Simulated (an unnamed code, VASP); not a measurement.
**H13C10 (amorphous poly(phenylene vinylene) with methane at 250 K): VASP beside the unnamed code**

Aim: how closely do two programs agree when they are given the same cell, functional and k mesh? Of the first pair: The structure shown is the start of the unnamed-code relaxation below; VASP solves that cell, so the two are compared at the walk's first step.

Calculated with the unnamed code; plane waves, with VASP 6.6.1 beside it; LDA.

### Step 1. Set-up

The cell holds 138 atoms: 60 C and 78 H. Cell: a = 10.018 Å, b = 10.383 Å, c = 11.320 Å, α = 91.3°, β = 93.0°, γ = 87.4°. As first built, before any earlier steps moved the atoms or strained the cell (in the runner's words): 3 poly(phenylene vinylene) chains of 2 units, 6 methane placed at random, at 0.92 g/cm^3; overlaps pushed apart, then 20 ps at 800 K with MMFF94 bonds, angles, torsions, charges and radii (Halgren, J. Comput. Chem. 17, 490 (1996)) in harmonic and 12-6 forms; charges of ions scaled by 0.8. Snapshot after 30 ps at 250 K and fixed volume.

### Step 2. The unnamed code: relaxation, LDA

The unnamed code runs on its default PAW (the set named soft_2) files.

The two programs are compared at the cell with which this relaxation starts, whose forces are those of its first step.

The input, input.yaml:

```yaml
crystal:
  lattice:
    - [10.01178, 0.23257, -0.2761]
    - [0.23257, 10.38006, -0.11587]
    - [-0.2761, -0.11587, 11.31652]
  atoms:
    - { symbol: C, position: [0.95067, 0.46452, 0.91772] }
    - { symbol: C, position: [0.96804, 0.4236, 0.04098] }
    - { symbol: C, position: [0.00182, 0.50803, 0.13214] }
    - { symbol: C, position: [0.02567, 0.46724, 0.2458] }
    - { symbol: C, position: [0.01583, 0.3389, 0.27293] }
    - { symbol: C, position: [0.9762, 0.25548, 0.18199] }
    - { symbol: C, position: [0.954, 0.29655, 0.06892] }
    - { symbol: C, position: [0.0453, 0.28808, 0.38771] }
    - { symbol: C, position: [0.11681, 0.34282, 0.47572] }
    - { symbol: C, position: [0.14234, 0.2912, 0.59086] }
    - { symbol: C, position: [0.24047, 0.34145, 0.66706] }
    - { symbol: C, position: [0.26375, 0.29764, 0.77932] }
    - { symbol: C, position: [0.18927, 0.20106, 0.82115] }
    - { symbol: C, position: [0.09253, 0.14975, 0.74447] }
    - { symbol: C, position: [0.06902, 0.19368, 0.6325] }
    - { symbol: C, position: [0.20434, 0.15364, 0.93906] }
    - { symbol: C, position: [0.28083, 0.19836, 0.02814] }
    - { symbol: C, position: [0.27845, 0.15257, 0.14873] }
    - { symbol: H, position: [0.02541, 0.41438, 0.86385] }
    - { symbol: H, position: [0.85266, 0.44094, 0.87824] }
    - { symbol: H, position: [0.96096, 0.56807, 0.90977] }
    - { symbol: H, position: [0.01016, 0.60952, 0.11353] }
    - { symbol: H, position: [0.05173, 0.5373, 0.31499] }
    - { symbol: H, position: [0.96757, 0.15442, 0.20212] }
    - { symbol: H, position: [0.9272, 0.22837, 0.99846] }
    - { symbol: H, position: [0.00901, 0.1924, 0.40049] }
    - { symbol: H, position: [0.16102, 0.43449, 0.46075] }
    - { symbol: H, position: [0.2995, 0.41832, 0.6368] }
    - { symbol: H, position: [0.341, 0.34048, 0.83634] }
    - { symbol: H, position: [0.03247, 0.07436, 0.77576] }
[... 102 atom lines left out ...]
    - { symbol: H, position: [0.18856, 0.5812, 0.86205] }
    - { symbol: C, position: [0.37724, 0.43283, 0.31419] }
    - { symbol: H, position: [0.44197, 0.38894, 0.24869] }
    - { symbol: H, position: [0.36453, 0.36538, 0.38455] }
    - { symbol: H, position: [0.27979, 0.45695, 0.27126] }
    - { symbol: H, position: [0.42174, 0.51973, 0.35087] }
kpoints:
  mp_grid: { grid: [1, 1, 1] }
hamiltonian:
  xc: lda
scf:
  occupations: { method: gaussian, width: 0.05 }
output:
  forces: true
  eigenvalues: true
  stress: true
relax:
  f_tol: 0.05
  max_steps: 70
```

On the command line:

```console
> dft run input.yaml --threads 4 --pin off --max-ram 8192MiB --backend cpu --events-out ev --progress --plain --runs-dir out
```

Numbers of over 12 decimals in the logs are rounded to 6 here.

What it wrote:

```text
Warning: output.stress: scf.convergence.dr2_threshold = 1e-7 eV (the SCF's general default) is looser than the 1.08e-8 eV advised for a printed stress (1e-10 eV for each atom of the cell: 138, of which 108 are counted). What an SCF threshold leaves in a stress goes as its square root, and in the free energy as the threshold itself, and one threshold admits the most on a small cell: [figures from the program's tests c [...]
Engine: dft, x86_64-unknown-linux-gnu
Pseudopotentials: kind: paw
Pseudopotential: C, paw, valence charge 4, recommended cutoff 420 eV (normal), C.paw
Pseudopotential: H, paw, valence charge 1, recommended cutoff 420 eV (normal), H.paw
Functional definition: SPW92
  exchange = slater_x
  correlation = pw_c
Crystal: 138 atoms, lattice volume = 1174.522 Å³
Basis set: ecut = 420 eV, 22947 PW (Γ)
Bands: 297, of which v1, the nominal top of the filled ones, is band 159 counted from 1 (158 counted from 0)
Symmetry: 1 space group operations
Space group: P1 (ITA 1), of the structure as read, at distance tolerance 1.1e-4 Å
k-points: 1
Non-local potential: C, projectors of the file, l = 0: 2, l = 1: 2, l = 2: 1
Non-local potential: H, projectors of the file, l = 0: 2, l = 1: 1
PAW form: soft (Blöchl's): semilocal exchange-correlation on the pseudo side does not see the compensation charge
PAW frozen core: C, regenerated for the run's functional, and the local potential with it (the file was generated under x = pbe(κ = 0.804, μ = 0.219515), c = pbe(β = 0.066725))
PAW one-centre angular grid: C, 110 points (default); XC on 64 Gauss nodes
PAW one-centre angular grid: H, 110 points (default); XC on 64 Gauss nodes
Initial density: superposition of atomic densities (neutral atoms: chi_scale 0, normalization atom), corrected by the library's trained network
Initial wavefunctions: pseudopotential atomic-orbital guess
Functional: x = slater, c = lda
SCF iter   1: F=—  HF=-15799.548811 eV  |F-HF|=—  |Δ(HF+E_count)|=         —  Δρ=9.33e-3  dr2=7.53e-1  ethr=1.77e-3  ⟨swp⟩=6.0  Hψ=1374  notcnv=0  defer=54
preconditioner: auto → Resta (q_TF=auto, 2.194 Å⁻¹)  ε∞=2.6  [insulator: Δε(μ)=2.324 eV  Ē_g=15.301 eV  σ=0.050 eV  W_gap=1.00  n_scr=208 (ndim 8)  ℏωp=19.3 eV  f_vac=0.099  D(μ)=0.00/eV (n_scr^D=0)  ε∞_Penn≈2.6]
SCF iter   2: F=—  HF=-15799.333341 eV  |F-HF|=—  |Δ(HF+E_count)|=   2.15e-1  Δρ=4.28e-3  dr2=1.42e-1  ethr=2.37e-4  ⟨swp⟩=3.0  Hψ=456  notcnv=0  defer=133
SCF iter   3: F=—  HF=-15799.288549 eV  |F-HF|=—  |Δ(HF+E_count)|=   4.48e-2  Δρ=1.03e-3  dr2=1.69e-2  ethr=4.48e-5  ⟨swp⟩=2.0  Hψ=286  notcnv=0  defer=133
SCF iter   4: F=—  HF=-15799.285712 eV  |F-HF|=—  |Δ(HF+E_count)|=   2.84e-3  Δρ=3.05e-4  dr2=1.48e-3  ethr=5.33e-6  ⟨swp⟩=2.0  Hψ=422  notcnv=0  defer=134
SCF iter   5: F=—  HF=-15799.285735 eV  |F-HF|=—  |Δ(HF+E_count)|=   2.37e-5  Δρ=1.29e-4  dr2=2.36e-4  ethr=4.65e-7  ⟨swp⟩=2.0  Hψ=316  notcnv=0  defer=134
SCF iter   6: F=-15799.285737 eV  HF=-15799.285746 eV  |F-HF|=9.47e-6  |Δ(HF+E_count)|=   1.10e-5  Δρ=4.74e-5  dr2=3.58e-5  ethr=1.97e-8  ⟨swp⟩=13.0  Hψ=2077  notcnv=0
SCF 1 converged in 6 iterations: F = -15799.285737 eV  dr2 = 3.58e-5
  greatest PAW one-centre occupation: 0.681 electrons in one spin orbital (limit 2), on the C atom at site 47 (counted from 0), in its partial waves of l = 0
relax step   1: F+E_penalty+E_count = -15799.28573684 eV  Δ(F+E_penalty+E_count) = +0.000e0 eV  max|allowed force component| = 3.659e-1 eV/Å  Δτ_max = 0.0000 Å  (6 SCF iters, dr2 threshold 6.25e-5 eV, accepted)
Initial density: handed on by an earlier stage of this run
Initial wavefunctions: those handed on with the density
iter 1 solved again at ethr=2.85e-4 eV; its pass at ethr=3.10e-3 eV (dr2=9.05e-1 eV) is discarded
SCF iter   1: F=—  HF=-15799.952921 eV  |F-HF|=—  |Δ(HF+E_count)|=         —  Δρ=1.18e-2  dr2=9.22e-1  ethr=2.85e-4  ⟨swp⟩=1.0  Hψ=1010  notcnv=0  defer=134
[...]
- { symbol: H, position: [0.992172, 0.149584, 0.560656] }
    - { symbol: H, position: [0.136597, 0.070274, 0.946831] }
    - { symbol: H, position: [0.328239, 0.286391, 0.012581] }
    - { symbol: H, position: [0.362732, 0.129728, 0.186544] }
    - { symbol: H, position: [0.218588, 0.229703, 0.202964] }
    - { symbol: H, position: [0.201397, 0.068638, 0.148159] }
    - { symbol: C, position: [0.568215, 0.885095, 0.00186656] }
    - { symbol: C, position: [0.590287, 0.829435, 0.120873] }
    - { symbol: C, position: [0.691814, 0.736238, 0.146096] }
    - { symbol: C, position: [0.700430, 0.672964, 0.252362] }
    - { symbol: C, position: [0.610847, 0.704613, 0.340133] }
    - { symbol: C, position: [0.513306, 0.802278, 0.316859] }
    - { symbol: C, position: [0.502582, 0.862146, 0.209154] }
    - { symbol: C, position: [0.616802, 0.635403, 0.449393] }
    - { symbol: C, position: [0.571907, 0.680973, 0.552727] }
    - { symbol: C, position: [0.574880, 0.605762, 0.658254] }
    - { symbol: C, position: [0.598817, 0.663653, 0.769393] }
    - { symbol: C, position: [0.611726, 0.590327, 0.869655] }
    - { symbol: C, position: [0.598391, 0.457127, 0.864745] }
    - { symbol: C, position: [0.568604, 0.400445, 0.753938] }
    - { symbol: C, position: [0.558204, 0.472605, 0.653117] }
    - { symbol: C, position: [0.617959, 0.386087, 0.973161] }
    - { symbol: C, position: [0.596551, 0.261786, 0.990504] }
    - { symbol: C, position: [0.623239, 0.199571, 0.105576] }
    - { symbol: H, position: [0.516014, 0.980827, 0.00477897] }
    - { symbol: H, position: [0.662080, 0.892834, 0.956407] }
    - { symbol: H, position: [0.504064, 0.822976, 0.944422] }
    - { symbol: H, position: [0.766021, 0.712213, 0.080212] }
    - { symbol: H, position: [0.779805, 0.598080, 0.268770] }
    - { symbol: H, position: [0.441295, 0.828265, 0.384018] }
    - { symbol: H, position: [0.420629, 0.933775, 0.190653] }
    - { symbol: H, position: [0.664759, 0.538058, 0.446802] }
    - { symbol: H, position: [0.538454, 0.783204, 0.560834] }
    - { symbol: H, position: [0.612135, 0.767761, 0.775474] }
    - { symbol: H, position: [0.632814, 0.636233, 0.956281] }
    - { symbol: H, position: [0.551933, 0.296998, 0.746805] }
    - { symbol: H, position: [0.535212, 0.426061, 0.567070] }
    - { symbol: H, position: [0.655979, 0.443050, 0.049872] }
    - { symbol: H, position: [0.556542, 0.201365, 0.916929] }
    - { symbol: H, position: [0.530978, 0.163714, 0.140426] }
    - { symbol: H, position: [0.691528, 0.112876, 0.098966] }
    - { symbol: H, position: [0.668221, 0.266054, 0.172005] }
    - { symbol: C, position: [0.188466, 0.769997, 0.514140] }
    - { symbol: C, position: [0.125377, 0.812619, 0.399235] }
    - { symbol: C, position: [0.012238, 0.895471, 0.393749] }
    - { symbol: C, position: [0.952794, 0.932815, 0.286233] }
    - { symbol: C, position: [1.005485, 0.890554, 0.179597] }
    - { symbol: C, position: [0.121587, 0.810449, 0.185516] }
[...]
- { symbol: C, position: [0.535407, 0.081348, 0.537157] }
    - { symbol: C, position: [0.443454, 0.101159, 0.432916] }
[...]
- { symbol: C, position: [0.915292, 0.552138, 0.597086] }
[...]
- { symbol: C, position: [0.363067, 0.591837, 0.070288] }
[...]
- { symbol: C, position: [0.379160, 0.941162, 0.746204] }
[...]
- { symbol: C, position: [0.720337, 0.291906, 0.407606] }
[...]
- { symbol: C, position: [0.222368, 0.644756, 0.800775] }
    - { symbol: H, position: [0.212580, 0.747566, 0.825949] }
    - { symbol: H, position: [0.327722, 0.619872, 0.783587] }
    - { symbol: H, position: [0.158961, 0.626232, 0.720578] }
    - { symbol: H, position: [0.191532, 0.585170, 0.872640] }
    - { symbol: C, position: [0.382201, 0.435588, 0.316593] }
    - { symbol: H, position: [0.448395, 0.378732, 0.258645] }
    - { symbol: H, position: [0.373316, 0.385268, 0.400144] }
    - { symbol: H, position: [0.282407, 0.448091, 0.271917] }
    - { symbol: H, position: [0.424650, 0.530094, 0.335560] }
```

Wall time 44 s (4 threads of AMD EPYC 9R45 (Zen 5), shared host); peak memory 1.3 GiB.

### Step 3. VASP: single point, LDA, start cell, pair 1

The same cell, functional (in two slightly different forms), mesh and smearing now go to VASP, with its own data sets.

Lines of VASP's logs that name or quote its potential files are left out.

The input, INCAR:

```
SYSTEM = H13C10
PREC = Accurate
ENCUT = 520
EDIFF = 1E-06
NELM = 120
ISMEAR = 0
SIGMA = 0.05
LREAL = Auto
ALGO = Normal
GGA = CA
NBANDS = 255
LORBIT = 11
LWAVE = .FALSE.
LCHARG = .FALSE.
ISIF = 2
LASPH = .TRUE.
GGA_COMPAT = .FALSE.
EFERMI = MIDGAP
```

The input, POSCAR:

```
H13C10
1.0
   10.0117800000      0.2325700000     -0.2761000000
    0.2325700000     10.3800600000     -0.1158700000
   -0.2761000000     -0.1158700000     11.3165200000
C H
60 78
Direct
    0.9506750502      0.4645192616      0.9177207506
    0.9680394198      0.4236017423      0.0409806564
    0.0018209819      0.5080305499      0.1321402934
    0.0256696910      0.4672430713      0.2458023188
    0.0158251139      0.3389040295      0.2729317956
    0.9762032738      0.2554755923      0.1819933761
    0.9540022530      0.2965506684      0.0689223673
    0.0453013326      0.2880800123      0.3877064264
    0.1168140932      0.3428163242      0.4757181977
    0.1423434710      0.2911984854      0.5908567476
    0.2404730649      0.3414493767      0.6670565114
    0.2637540741      0.2976436292      0.7793217762
    0.1892728949      0.2010612078      0.8211495414
    0.0925329930      0.1497526261      0.7444691651
    0.0690175447      0.1936825368      0.6324998975
    0.2043436146      0.1536392850      0.9390626673
    0.2808328972      0.1983559840      0.0281377553
    0.2784500110      0.1525688422      0.1487257743
    0.5563049120      0.8867365528      0.0048196752
    0.5766286636      0.8278135146      0.1213470153
    0.6800828933      0.7386955290      0.1464640665
    0.6910919665      0.6763121638      0.2519038346
    0.6015466134      0.7043955475      0.3389120800
    0.5000761711      0.7960125917      0.3146731513
    0.4872898196      0.8550780581      0.2079100831
    0.6118142658      0.6377178885      0.4482574405
    0.5654412921      0.6814865115      0.5504061481
    0.5714925375      0.6080871794      0.6558507519
    0.5883292931      0.6677124614      0.7657129189
    0.6016335433      0.5968981469      0.8661473324
[... 102 atom lines left out ...]
    0.1558526350      0.6260978074      0.7126905502
    0.1885620142      0.5812039493      0.8620500007
    0.4419700724      0.3889405860      0.2486890389
    0.3645303759      0.3653812349      0.3845513957
    0.2797925740      0.4569491230      0.2712580744
    0.4217433434      0.5197340711      0.3508733183
```

The input, KPOINTS:

```
Automatic mesh
0
Gamma
1 1 1
0 0 0
```

The projector-augmented-wave data sets are C and H (LDA family, release 64).

On the command line:

```console
> export OMP_NUM_THREADS=4
> mpirun -np 1 vasp_gam
```

What it wrote:

```text
[banner, memory and clock lines left out]
running    1 mpi-ranks, on    1 nodes
[...]
Offloading initialized ...    1 GPUs detected
[...]
LDA part: xc-table for (Slater(with rela. corr.)+CA(PZ))
 , standard interpolation
 POSCAR, INCAR and KPOINTS ok, starting setup
[...]
entering main loop
       N       E                     dE             d eps       ncg     rms          rms(c)
DAV:   1     0.180332306872E+04    0.18033E+04   -0.16408E+05   518   0.116E+03
DAV:   2    -0.755493350554E+03   -0.25588E+04   -0.24089E+04   645   0.269E+02
DAV:   3    -0.974965453532E+03   -0.21947E+03   -0.21723E+03   636   0.780E+01
DAV:   4    -0.980246852473E+03   -0.52814E+01   -0.52688E+01   660   0.140E+01
[...]
DAV:  15    -0.880815902228E+03    0.36300E-05   -0.21516E-05   612   0.116E-02    0.615E-03
DAV:  16    -0.880815900389E+03    0.18393E-05   -0.37653E-06   620   0.724E-03    0.356E-03
DAV:  17    -0.880815899821E+03    0.56752E-06   -0.20098E-06   524   0.523E-03
   1 F= -.88081590E+03 E0= -.88081590E+03  d E =0.000000E+00
```

Parts of OUTCAR (step 3):

```text
  FREE ENERGIE OF THE ION-ELECTRON SYSTEM (eV)
  ---------------------------------------------------
  free  energy   TOTEN  =      -880.8158998213 eV

  energy  without entropy=     -880.8158998213  energy(sigma->0) =     -880.81589982
```

The run ends at a pressure of 4.27 GPa, with forces up to 0.43 eV/Å.

(Continued in part 2 of 2.)

[Lines on the potential files, build, host, timing and source positions are cut from VASP's logs without a mark.]

[Logs are printed without paths, hosts, clocks, repeated set-up lines and the standing remarks that a program may print on its own settings, such as how far it seeks lower states.]

[Hosts, paths, dates, database ids (printed as entryN), source tags and the programs' standing remarks are cut or masked in the printed files.]

[VASP runs that did not converge can be left out without a line of their own.]

[The MMFF94 radii named for the starting cell were scaled by 0.96; in molecules described by MMFF94, hydrogen bound to N, O or S took a small fixed 12-6 site in their place.]
